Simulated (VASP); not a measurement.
# KHfO3 (Pm-3m) in VASP: single point with LDA

Aim: the single point of KHfO3 with LDA.

Everything below comes from runs of VASP 6.6.1. Logs are shortened: lines on timing, memory, paths and dates and some standing lists are left out, and cuts for length are marked.

### Step 1. The cell of the first run

The structure is cubic, space group Pm-3m (No. 221). Conventional cell: a = 4.178 Å, b = 4.178 Å, c = 4.178 Å, α = 90.00°, β = 90.00°, γ = 90.00°. K (site symmetry m-3m) has 12 O at 2.95 Å and 8 Hf at 3.62 Å within 3.9 Å. Within 2.8 Å of Hf (site symmetry m-3m) lie 6 O at 2.09 Å. Within 2.8 Å of O (site symmetry 4/mmm) lie 2 Hf at 2.09 Å.

### Step 2. Single point, LDA

The input, INCAR:

```
SYSTEM = KHfO3
ALGO = Normal
EDIFF = 1E-6
ENCUT = 600
GGA_COMPAT = .FALSE.
ISIF = 2
ISMEAR = -1
LASPH = .TRUE.
LCHARG = .FALSE.
LREAL = .FALSE.
LWAVE = .FALSE.
NBANDS = 26
NELM = 120
PREC = Accurate
SIGMA = 0.05
```

The input, KPOINTS:

```
k-points
0
G
  6 6 6
  0 0 0
```

The input, POSCAR:

```
KHfO3
1.0
    4.1779540000      0.0000000000      0.0000000000
    0.0000000000      4.1779540000      0.0000000000
    0.0000000000      0.0000000000      4.1779540000
K Hf O
1 1 3
Direct
    0.5000000000      0.5000000000      0.5000000000
    0.0000000000      0.0000000000      0.0000000000
    0.5000000000      0.0000000000      0.0000000000
    0.0000000000      0.5000000000      0.0000000000
    0.0000000000      0.0000000000      0.5000000000
```

Potentials or basis: VASP PAW LDA potentials, release 64 (K_sv, Hf_pv, O).

Started as:

```console
> cat potpaw_LDA.64/K_sv/POTCAR potpaw_LDA.64/Hf_pv/POTCAR potpaw_LDA.64/O/POTCAR > POTCAR
> mpirun -np 1 vasp_std > vasp.out
```

OUTCAR:

```text
SYSTEM = KHfO3
   EDIFF = 1E-6
   ENCUT = 600
   ISIF = 2
   ISMEAR = -1
   LASPH = .TRUE.
   LREAL = .FALSE.
   NELM = 120
   PREC = Accurate

 ion  position               nearest neighbor table
   1  0.500  0.500  0.500-   2 3.62   2 3.62   2 3.62   2 3.62   2 3.62   2 3.62   2 3.62   2 3.62

   2  0.000  0.000  0.000-   3 2.09   4 2.09   5 2.09   5 2.09   4 2.09   3 2.09   1 3.62   1 3.62
                             1 3.62   1 3.62   1 3.62   1 3.62   1 3.62   1 3.62
   3  0.500  0.000  0.000-   2 2.09   2 2.09
   4  0.000  0.500  0.000-   2 2.09   2 2.09
   5  0.000  0.000  0.500-   2 2.09   2 2.09

  LATTYP: Found a simple cubic cell.
 ALAT       =     4.1779540000

  Lattice vectors:

 A1 = (   4.1779540000,   0.0000000000,   0.0000000000)
 A2 = (   0.0000000000,   4.1779540000,   0.0000000000)
 A3 = (   0.0000000000,   0.0000000000,   4.1779540000)

Analysis of symmetry for initial positions (statically):
=====================================================================
 Subroutine PRICEL returns:
 Original cell was already a primitive cell.

 Routine SETGRP: Setting up the symmetry group for a
 simple cubic supercell.

 Subroutine GETGRP returns: Found 48 space group operations
 (whereof 48 operations were pure point group operations)
 out of a pool of 48 trial point group operations.

The static configuration has the point symmetry O_h .

Analysis of symmetry for dynamics (positions and initial velocities):
=====================================================================
 Subroutine PRICEL returns:
 Original cell was already a primitive cell.

 Routine SETGRP: Setting up the symmetry group for a
 simple cubic supercell.

 Subroutine GETGRP returns: Found 48 space group operations
 (whereof 48 operations were pure point group operations)
 out of a pool of 48 trial point group operations.

The dynamic configuration has the point symmetry O_h .

 Subroutine INISYM returns: Found 48 space group operations
 (whereof 48 operations are pure point group operations),
 and found     1 'primitive' translations

----------------------------------------------------------------------------------------

                                     Primitive cell

  volume of cell :      72.9274

  direct lattice vectors                    reciprocal lattice vectors
     4.177954000  0.000000000  0.000000000     0.239351606  0.000000000  0.000000000
     0.000000000  4.177954000  0.000000000     0.000000000  0.239351606  0.000000000
     0.000000000  0.000000000  4.177954000     0.000000000  0.000000000  0.239351606

  length of vectors
     4.177954000  4.177954000  4.177954000     0.239351606  0.239351606  0.239351606

  position of ions in fractional coordinates (direct lattice)
     0.500000000  0.500000000  0.500000000
     0.000000000  0.000000000  0.000000000
     0.500000000  0.000000000  0.000000000
     0.000000000  0.500000000  0.000000000
     0.000000000  0.000000000  0.500000000

  ion indices of the primitive-cell ions
   primitive index   ion index
                 1           1
                 2           2
                 3           3
                 4           4
                 5           5

----------------------------------------------------------------------------------------

 KPOINTS: k-points

Automatic generation of k-mesh.
 Grid dimensions read from file:
 generate k-points for:    6    6    6

 Generating k-lattice:

  Cartesian coordinates                     Fractional coordinates (reciprocal lattice)
     0.039891934  0.000000000  0.000000000     0.166666667  0.000000000  0.000000000
     0.000000000  0.039891934  0.000000000     0.000000000  0.166666667  0.000000000
     0.000000000  0.000000000  0.039891934     0.000000000  0.000000000  0.166666667

  Length of vectors
     0.039891934  0.039891934  0.039891934

  Shift w.r.t. Gamma in fractional coordinates (k-lattice)
     0.000000000  0.000000000  0.000000000

 Subroutine IBZKPT returns following result:
 ===========================================

 Found     20 irreducible k-points:

 Following reciprocal coordinates:
            Coordinates               Weight
  0.000000  0.000000  0.000000      1.000000
  0.166667  0.000000  0.000000      6.000000
  0.333333  0.000000  0.000000      6.000000
  0.500000  0.000000  0.000000      3.000000
  0.166667  0.166667  0.000000     12.000000
  0.333333  0.166667  0.000000     24.000000
[... 12 lines left out ...]
  0.500000  0.500000  0.333333      6.000000
  0.500000  0.500000  0.500000      1.000000
   k-points           NKPTS =     20   k-points in BZ     NKDIM =     20   number of bands    NBANDS=     26
   number of dos      NEDOS =    301   number of ions     NIONS =      5
   total plane-waves  NPLWV =  46656
   dimension x,y,z NGX =    36 NGY =   36 NGZ =   36
   dimension x,y,z NGXF=    72 NGYF=   72 NGZF=   72
   ions per type =               1   1   3
   NGX,Y,Z   is equivalent  to a cutoff of  14.32, 14.32, 14.32 a.u.
   NGXF,Y,Z  is equivalent  to a cutoff of  28.65, 28.65, 28.65 a.u.
 SYSTEM =  KHfO3
   PREC   = accura    normal or accurate (medium, high low for compatibility)
   ISTART =      0    job   : 0-new  1-cont  2-samecut
   ICHARG =      2    charge: 1-file 2-atom 10-const
   ISPIN  =      1    spin polarized calculation?
   LNONCOLLINEAR =      F non collinear calculations
   LSORBIT =      F    spin-orbit coupling
   LASPH  =      T    aspherical Exc in radial PAW
   ENCUT  =  600.0 eV  44.10 Ry    6.64 a.u.   8.34  8.34  8.34*2*pi/ulx,y,z
   NELM   =    120;   NELMIN=  2; NELMDL= -5     # of ELM steps
   EDIFF  = 0.1E-05   stopping-criterion for ELM
   LREAL  =      F    real-space projection
   EDIFFG = 0.1E-04   stopping-criterion for IOM
   NSW    =      0    number of steps for IOM
   IBRION =     -1    ionic relax: 0-MD 1-quasi-New 2-CG
   NFREE  =      0    steps in history (QN), initial steepest desc. (CG)
   ISIF   =      2    stress and relaxation
   ISYM   =      2    0-nonsym 1-usesym 2-fastsym
   POTIM  = 0.5000    time-step for ionic-motion
   TEBEG  =    0.0;   TEEND  =   0.0 temperature during run
   PSTRESS=    0.0 pullay stress
   NELECT =      37.0000    total number of electrons
   NUPDOWN=      -1.0000    fix difference up-down
   EMIN   =  10.00;   EMAX   =-10.00  energy-range for DOS
   EFERMI =   0.00;   METHOD = LEGACY
   ISMEAR =    -1;   SIGMA  =   0.05  broadening in eV -4-tet -1-fermi 0-gaus
   EFERMI_NEDOS =   21; number of points for ismear=-14 and -15
   IALGO  =     38    algorithm
   IMIX   =      4    mixing-type and parameters
     AMIX     =   0.40;   BMIX     =  1.00
     AMIX_MAG =   1.60;   BMIX_MAG =  1.00
  volume/ion in A,a.u.               =      14.59        98.43
  Fermi-wavevector in a.u.,A,eV,Ry     =   1.305705  2.467425 23.196106  1.704866
  Thomas-Fermi vector in A             =   2.436556
   LORBIT       =      0    0 simple, 1 ext, 2 COOP (PROOUT), +10 PAW based schemes
   GGA     = CA    functional components
   LHFCALC =     F    Hartree Fock is set to
   AEXX    =    0.0000 exact exchange contribution
   IVDW    =     0    specifies the selected vdW correction
   LEPSILON=     F    determine dielectric tensor
   LRPA    =     F    only Hartree local field effects (RPA)
 non-spin polarized calculation
  energy-cutoff  :      600.00
  volume of cell :       72.93
 maximum number of plane-waves:      2469
 NGX is ok and might be reduce to    36
   NGX = 17   NGY = 17   NGZ = 17

 number of electron      37.0000005 magnetization

 Free energy of the ion-electron system (eV)
  ---------------------------------------------------
  ext. energy  EPLUGINS =         0.00000000
  ---------------------------------------------------
  free energy    TOTEN  =       -41.91769913 eV

  energy without entropy =      -41.88329563  energy(sigma->0) =      -41.90049738

 E-fermi :   0.0926     XC(G=0): -10.6438

 val. band max:        0.0878530698   @ k =   0.3333   0.3333   0.1667
 cond. band min:       0.1244503650   @ k =   0.5000   0.3333   0.3333
 fundamental gap:      0.0365972953
 Fermi energy:         0.0926210792

 k-point     1 :       0.0000    0.0000    0.0000
  band No.  band energies     occupation
      1     -28.2202      2.00000
      2     -28.2202      2.00000
      3     -28.2202      2.00000
      4     -26.6209      2.00000
      5     -16.1098      2.00000
      6     -15.4963      2.00000
[... 18 lines left out ...]
     25       7.9516      0.00000
     26       8.9854      0.00000

 k-point     2 :       0.1667    0.0000    0.0000
  band No.  band energies     occupation
      1     -28.2528      2.00000
      2     -28.2193      2.00000
      3     -28.2193      2.00000
      4     -26.6161      2.00000
      5     -16.0442      2.00000
      6     -15.4921      2.00000
[... 18 lines left out ...]
     25       8.2761      0.00000
     26       9.0102      0.00000

 k-point     3 :       0.3333    0.0000    0.0000
  band No.  band energies     occupation
      1     -28.3166      2.00000
      2     -28.2173      2.00000
      3     -28.2173      2.00000
      4     -26.6067      2.00000
      5     -15.9944      2.00000
      6     -15.4838      2.00000
[... 18 lines left out ...]
     25       8.7928      0.00000
     26       9.1534      0.00000

 k-point     4 :       0.5000    0.0000    0.0000
  band No.  band energies     occupation
      1     -28.3479      2.00000
      2     -28.2164      2.00000
      3     -28.2164      2.00000
      4     -26.6022      2.00000
      5     -15.9910      2.00000
      6     -15.4796      2.00000
[... 18 lines left out ...]
     25       8.8228      0.00000
     26       9.3532      0.00000
[... 380 lines left out ...]
      1     -28.3376      2.00000
      2     -28.3064      2.00000
      3     -28.3059      2.00000
      4     -26.5937      2.00000
      5     -15.0949      2.00000
      6     -14.9454      2.00000
[... 18 lines left out ...]
     25       9.4741      0.00000
     26      11.0027      0.00000

 k-point    19 :       0.5000    0.5000    0.3333
  band No.  band energies     occupation
      1     -28.3363      2.00000
      2     -28.3363      2.00000
      3     -28.3051      2.00000
      4     -26.5918      2.00000
      5     -15.0069      2.00000
      6     -14.7647      2.00000
[... 18 lines left out ...]
     25       9.4832      0.00000
     26      10.4573      0.00000

 k-point    20 :       0.5000    0.5000    0.5000
  band No.  band energies     occupation
      1     -28.3351      2.00000
      2     -28.3351      2.00000
      3     -28.3351      2.00000
      4     -26.5895      2.00000
      5     -14.7498      2.00000
      6     -14.7498      2.00000
[... 18 lines left out ...]
     25       8.9317      0.00000
     26      10.1643      0.00000

------------------------ aborting loop because EDIFF is reached ----------------------------------------

  FORCE on cell =-STRESS in cart. coord.  units (eV):
  Direction    XX          YY          ZZ          XY          YZ          ZX
  --------------------------------------------------------------------------------------
  -------------------------------------------------------------------------------------
  Total       -4.0940444     -4.0940444     -4.0940444      0.0000000     -0.0000000      0.0000000
  in kB      -89.9439940    -89.9439940    -89.9439940      0.0000000     -0.0000000      0.0000000
  external PRESSURE =     -89.9439940 kB  Pullay stress =       0.0000000 kB

 VOLUME and BASIS-vectors are now :
 -----------------------------------------------------------------------------
  energy-cutoff  :      600.00
  volume of cell :       72.93
      direct lattice vectors                 reciprocal lattice vectors
     4.177954000  0.000000000  0.000000000     0.239351606  0.000000000  0.000000000
     0.000000000  4.177954000  0.000000000     0.000000000  0.239351606  0.000000000
     0.000000000  0.000000000  4.177954000     0.000000000  0.000000000  0.239351606

 POSITION                                       TOTAL-FORCE (eV/Angst)
 -----------------------------------------------------------------------------------
      2.08898      2.08898      2.08898         0.000000      0.000000      0.000000
      0.00000      0.00000      0.00000         0.000000      0.000000      0.000000
      2.08898      0.00000      0.00000         0.000000      0.000000      0.000000
      0.00000      2.08898      0.00000         0.000000      0.000000      0.000000
      0.00000      0.00000      2.08898         0.000000      0.000000      0.000000
 -----------------------------------------------------------------------------------
    total drift:                                0.000000      0.000000     -0.000000

  FREE ENERGIE OF THE ION-ELECTRON SYSTEM (eV)
  ---------------------------------------------------
  free  energy   TOTEN  =       -41.9176991265 eV

  energy  without entropy=      -41.8832956262  energy(sigma->0) =      -41.90049738
```

Wall time 43 s (1 thread of AMD EPYC 7R43 (Zen 3), shared host); peak memory 0.17 GiB.

What came out:

```yaml
Free_energy: -41.9177 eV
Pressure: -9.0 GPa
```

Caveat: spin-orbit coupling is left out, which moves the levels of the heavy elements; an odd number of electrons without spin polarisation forces a metal; a magnetic or distorted state may lie lower.
